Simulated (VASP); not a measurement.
# Band gap of BiTeBr at several levels of theory, part 3 of 3

How does the band gap of BiTeBr depend on the functional? The starting structure is a computed structure from the Materials Project. The atoms were first relaxed with LDA in that cell, in a run that isn't shown, and the relaxed structure is the one below. Meshes and data sets differ where the inputs say so.

VASP 6.6.1.

Results so far: LDA 1.095 eV; PBE 1.232 eV; r2SCAN 1.527 eV; LDA + spin-orbit coupling 0.474 eV; r2SCAN + spin-orbit coupling 0.771 eV.

## 9. Bands with HSE06

Level of this step: HSE06; plane waves and PAW (Bi_d, Te, Br) (VASP).

HSE06 mixes in a quarter of exact exchange at short range, at far higher cost; in semiconductors this cures much of the gap error, while metals seldom gain. This run uses a 4×4×2 mesh. Its starting orbitals come from a semilocal run on the same mesh, not shown.

The input, INCAR:

```
SYSTEM = BiTeBr
PREC = Accurate
ENCUT = 350
EDIFF = 1E-06
NELM = 100
ISMEAR = 0
SIGMA = 0.03
LREAL = .FALSE.
ALGO = Normal
LHFCALC = .TRUE.
AEXX = 0.25
GGA = PE
HFSCREEN = 0.2
LASPH = .TRUE.
NBANDS = 20
PRECFOCK = Fast
LORBIT = 11
LWAVE = .FALSE.
LCHARG = .FALSE.
KPAR = 4
```

The input, POSCAR:

```
BiTeBr
1.0
    4.3096251506      0.0000000000      0.0000000000
   -2.1548125753      3.7322448612      0.0000000000
    0.0000000000      0.0000000000      6.8077732200
Bi Te Br
1 1 1
Direct
    0.0000000000      0.0000000000      0.0043667971
    0.3333333333      0.6666666667      0.2563603886
    0.6666666667      0.3333333333      0.7392728142
```

The input, KPOINTS:

```
Automatic mesh
0
Gamma
4 4 2
0 0 0
```

The input, KPOINTS_OPT:

```
Line mode
10
Line-mode
Reciprocal
  0.00000000   0.00000000   0.00000000 GAMMA
  0.50000000   0.00000000   0.00000000 M

  0.50000000   0.00000000   0.00000000 M
  0.33333333   0.33333333   0.00000000 K

  0.33333333   0.33333333   0.00000000 K
  0.00000000   0.00000000   0.00000000 GAMMA

  0.00000000   0.00000000   0.00000000 GAMMA
  0.00000000   0.00000000   0.50000000 A

  0.00000000   0.00000000   0.50000000 A
  0.50000000   0.00000000   0.50000000 L

  0.50000000   0.00000000   0.50000000 L
  0.33333333   0.33333333   0.50000000 H

  0.33333333   0.33333333   0.50000000 H
  0.00000000   0.00000000   0.50000000 A

  0.50000000   0.00000000   0.50000000 L
  0.50000000   0.00000000   0.00000000 M

  0.33333333   0.33333333   0.00000000 K
  0.33333333   0.33333333   0.50000000 H
```

The projector-augmented-wave data sets are Bi_d, Te and Br (PBE family, release 64).

Launch:

```sh
mpirun -np 4 vasp_std
```

Numbers of over 12 decimals in the logs are rounded to 6 here.

The log of the run:

```text
[banner, memory and clock lines left out]
running    4 mpi-ranks, on    1 nodes
[...]
LDA part: xc-table for (Slater+PW92), standard interpolation
 found WAVECAR, reading the header
 POSCAR, INCAR and KPOINTS ok, starting setup
[...]
reading WAVECAR
 the WAVECAR file was read successfully
 initial charge from wavefunction
 entering main loop
       N       E                     dE             d eps       ncg     rms          rms(c)
DAV:   1    -0.124317648485E+02   -0.12432E+02   -0.22138E+00   360   0.137E+01    0.105E+01
DAV:   2    -0.124460761613E+02   -0.14311E-01   -0.11416E-01   396   0.207E+00    0.701E+00
DAV:   3    -0.124405805785E+02    0.54956E-02   -0.15985E-02   452   0.898E-01    0.445E+00
DAV:   4    -0.124402031246E+02    0.37745E-03   -0.43540E-03   368   0.440E-01    0.273E+00
DAV:   5    -0.124400880959E+02    0.11503E-03   -0.42279E-04   416   0.189E-01    0.163E+00
DAV:   6    -0.124400184582E+02    0.69638E-04   -0.82790E-05   380   0.892E-02    0.976E-01
DAV:   7    -0.124400074307E+02    0.11028E-04   -0.34814E-05   360   0.442E-02    0.588E-01
DAV:   8    -0.124400079679E+02   -0.53723E-06   -0.59234E-06   368   0.184E-02
   1 F= -.12440008E+02 E0= -.12440008E+02  d E =-.141847E-16
 Start KPOINTS_OPT (optional k-point list driver)
k-point batch [1-8\90]
       N       E                     dE             ncg
DAV:   1    -0.188599532237E+03   -0.20640E+04      344
DAV:   2    -0.194245773822E+04   -0.17539E+04      368
DAV:   3    -0.214385522450E+04   -0.20140E+03      372
DAV:   4    -0.215359596689E+04   -0.97407E+01      384
DAV:   5    -0.215384680842E+04   -0.25084E+00      444
DAV:   6    -0.215385321338E+04   -0.64050E-02      440
DAV:   7    -0.215385343792E+04   -0.22453E-03      460
DAV:   8    -0.215385344101E+04   -0.30974E-05      276
DAV:   9    -0.215385344107E+04   -0.55419E-07      232
[...]
k-point batch [89-90\90]
       N       E                     dE             ncg
DAV:   1     0.420957005901E+04   -0.15715E+04       80
DAV:   2     0.377196949667E+04   -0.43760E+03       88
DAV:   3     0.372361706426E+04   -0.48352E+02      100
DAV:   4     0.372162599392E+04   -0.19911E+01      104
DAV:   5     0.372159286600E+04   -0.33128E-01      104
DAV:   6     0.372159161594E+04   -0.12501E-02      124
DAV:   7     0.372159159721E+04   -0.18732E-04      104
DAV:   8     0.372159159710E+04   -0.11006E-06       76
```

Elapsed: 11 min, on 4 MPI ranks of Intel Xeon Platinum 8375C at 2.90GHz (Ice Lake), shared host; peak memory 1.2 GiB; 43 min of CPU time.

Parts of OUTCAR (step 9):

```text
 POSITION                                       TOTAL-FORCE (eV/Angst)
 -----------------------------------------------------------------------------------
      0.00000      0.00000      0.02973        -0.000000      0.000000      0.220386
     -0.00000      2.48816      1.74524        -0.000000     -0.000000     -0.087174
      2.15481      1.24408      5.03280         0.000000     -0.000000     -0.133212
 -----------------------------------------------------------------------------------
    total drift:                                0.000002     -0.000001      0.000034

  FREE ENERGIE OF THE ION-ELECTRON SYSTEM (eV)
  ---------------------------------------------------
  free  energy   TOTEN  =       -12.4400079679 eV

  energy  without entropy=      -12.4400079679  energy(sigma->0) =      -12.44000797

[... 1 part as in an earlier step ...]

[... 2 further parts left out ...]
[key lines of the parts left out:]
E-fermi :   2.7312
```

HSE06 gives a least gap of 1.791 eV, and a least direct gap of 1.854 eV. The least gap is +0.696 eV from that of LDA, on another mesh, which alone can move a gap by some hundredths of an eV.

## 10. Bands with PBE0

PBE0 keeps a quarter of exact exchange at all ranges; it tends to overshoot small gaps. This run uses a 4×4×2 mesh. It starts from the orbitals of an earlier run, not shown.

Edit INCAR of step 9 so:

```diff
@@ -12,3 +12,2 @@
 GGA = PE
-HFSCREEN = 0.2
 LASPH = .TRUE.
@@ -16,2 +15,3 @@
 PRECFOCK = Fast
+HFRCUT = -1
 LORBIT = 11
```

POSCAR is that of step 9.

KPOINTS is that of step 9.

KPOINTS_OPT is that of step 9.

Launch:

```sh
mpirun -np 4 vasp_std
```

The log of the run:

```text
[banner, memory and clock lines left out]
running    4 mpi-ranks, on    1 nodes
[...]
LDA part: xc-table for (Slater+PW92), standard interpolation
 found WAVECAR, reading the header
 POSCAR, INCAR and KPOINTS ok, starting setup
[...]
HFRCUT set to (new)   9.422338
 reading WAVECAR
 the WAVECAR file was read successfully
 initial charge from wavefunction
 entering main loop
       N       E                     dE             d eps       ncg     rms          rms(c)
DAV:   1    -0.137566348318E+02   -0.13757E+02   -0.22705E+00   364   0.137E+01    0.106E+01
DAV:   2    -0.137820683637E+02   -0.25434E-01   -0.12503E-01   388   0.205E+00    0.726E+00
DAV:   3    -0.137757136657E+02    0.63547E-02   -0.15939E-02   452   0.901E-01    0.464E+00
DAV:   4    -0.137751009551E+02    0.61271E-03   -0.62404E-03   376   0.474E-01    0.284E+00
[...]
DAV:  10    -0.137750151271E+02   -0.18497E-05   -0.10280E-06   252   0.671E-03    0.140E-01
DAV:  11    -0.137750164802E+02   -0.13531E-05   -0.53210E-07   212   0.514E-03    0.848E-02
DAV:  12    -0.137750173255E+02   -0.84525E-06   -0.19989E-07   196   0.326E-03
   1 F= -.13775017E+02 E0= -.13775017E+02  d E =-.168341E-24
 Start KPOINTS_OPT (optional k-point list driver)
k-point batch [1-8\90]
       N       E                     dE             ncg
DAV:   1    -0.216375981777E+03   -0.20918E+04      344
DAV:   2    -0.202241419170E+04   -0.18060E+04      368
DAV:   3    -0.223003313270E+04   -0.20762E+03      376
DAV:   4    -0.223983940846E+04   -0.98063E+01      376
DAV:   5    -0.224010134512E+04   -0.26194E+00      444
DAV:   6    -0.224010924907E+04   -0.79040E-02      444
DAV:   7    -0.224010948647E+04   -0.23740E-03      452
DAV:   8    -0.224010948964E+04   -0.31696E-05      308
DAV:   9    -0.224010948970E+04   -0.61949E-07      228
[...]
k-point batch [89-90\90]
       N       E                     dE             ncg
DAV:   1     0.420045439637E+04   -0.15806E+04       80
DAV:   2     0.375104208896E+04   -0.44941E+03       88
DAV:   3     0.370173496931E+04   -0.49307E+02      100
DAV:   4     0.369978720950E+04   -0.19478E+01      104
DAV:   5     0.369975550591E+04   -0.31704E-01      104
DAV:   6     0.369975432207E+04   -0.11838E-02      124
DAV:   7     0.369975430483E+04   -0.17241E-04      108
DAV:   8     0.369975430473E+04   -0.10408E-06       72
```

The job ended after 9.2 min (4 MPI ranks; peak memory 0.84 GiB; 37 min of CPU time).

OUTCAR, selected parts (step 10):

```text
 POSITION                                       TOTAL-FORCE (eV/Angst)
 -----------------------------------------------------------------------------------
      0.00000      0.00000      0.02973        -0.000000     -0.000000      0.228419
     -0.00000      2.48816      1.74524         0.000000     -0.000000     -0.087644
      2.15481      1.24408      5.03280         0.000000      0.000000     -0.140774
 -----------------------------------------------------------------------------------
    total drift:                                0.000003     -0.000002     -0.000838

  FREE ENERGIE OF THE ION-ELECTRON SYSTEM (eV)
  ---------------------------------------------------
  free  energy   TOTEN  =       -13.7750173255 eV

  energy  without entropy=      -13.7750173255  energy(sigma->0) =      -13.77501733

[... 2 parts as in an earlier step ...]

[... 1 further part left out ...]
[key lines of the parts left out:]
E-fermi :   2.4791
```

PBE0 gives a least gap of 2.369 eV, and a least direct gap of 2.449 eV. The least gap is +1.273 eV from that of LDA, on another mesh, which alone can move a gap by some hundredths of an eV.

## 11. All runs side by side

```
                       level          ended  gap (eV)  least direct gap (eV)   mesh  core minutes
                         LDA      converged     1.095                  1.164  6×6×4          2.73
                         PBE      converged     1.232                  1.299  6×6×4          3.07
                      r2SCAN      converged     1.527                  1.585  6×6×4          9.67
                      TB-mBJ  not converged         -                      -  6×6×4          22.9
   LDA + spin-orbit coupling      converged     0.474                  0.568  6×6×4          8.87
r2SCAN + spin-orbit coupling      converged     0.771                  0.865  6×6×4          40.3
TB-mBJ + spin-orbit coupling  not converged         -                      -  6×6×4         118.0
                       HSE06      converged     1.791                  1.854  4×4×2          43.4
                        PBE0      converged     2.369                  2.449  4×4×2          36.7
```

Core minutes are wall time times ranks of the run shown, on a shared host.

## 12. Summary of results

| Item | Value |
| --- | --- |
| gap, LDA | 1.095 eV |
| gap, PBE | 1.232 eV |
| gap, r2SCAN | 1.527 eV |
| gap, LDA + spin-orbit coupling | 0.474 eV |
| gap, r2SCAN + spin-orbit coupling | 0.771 eV |
| gap, HSE06 | 1.791 eV |
| gap, PBE0 | 2.369 eV |

Without spin-orbit coupling the gap of BiTeBr runs from 1.095 eV (LDA) to 2.369 eV (PBE0). HSE06 gives +0.56 eV from PBE, on another mesh, which alone can move a gap by some hundredths of an eV. Spin-orbit coupling changes the LDA gap by -0.622 eV. Spin-orbit coupling changes the r2SCAN gap by -0.756 eV. These are gaps between Kohn-Sham or generalised Kohn-Sham levels of a static lattice, without excitons or temperature. No result to use came from TB-mBJ and TB-mBJ + spin-orbit coupling. Further runs on this material are not shown.

[Lines on the potential files, build, host, timing and source positions are cut from VASP's logs without a mark.]

[Logs are printed without paths, hosts, clocks, repeated set-up lines and the standing remarks that a program may print on its own settings, such as how far it seeks lower states.]

[Hosts, paths, dates, database ids (printed as entryN), source tags and the programs' standing remarks are cut or masked in the printed files.]
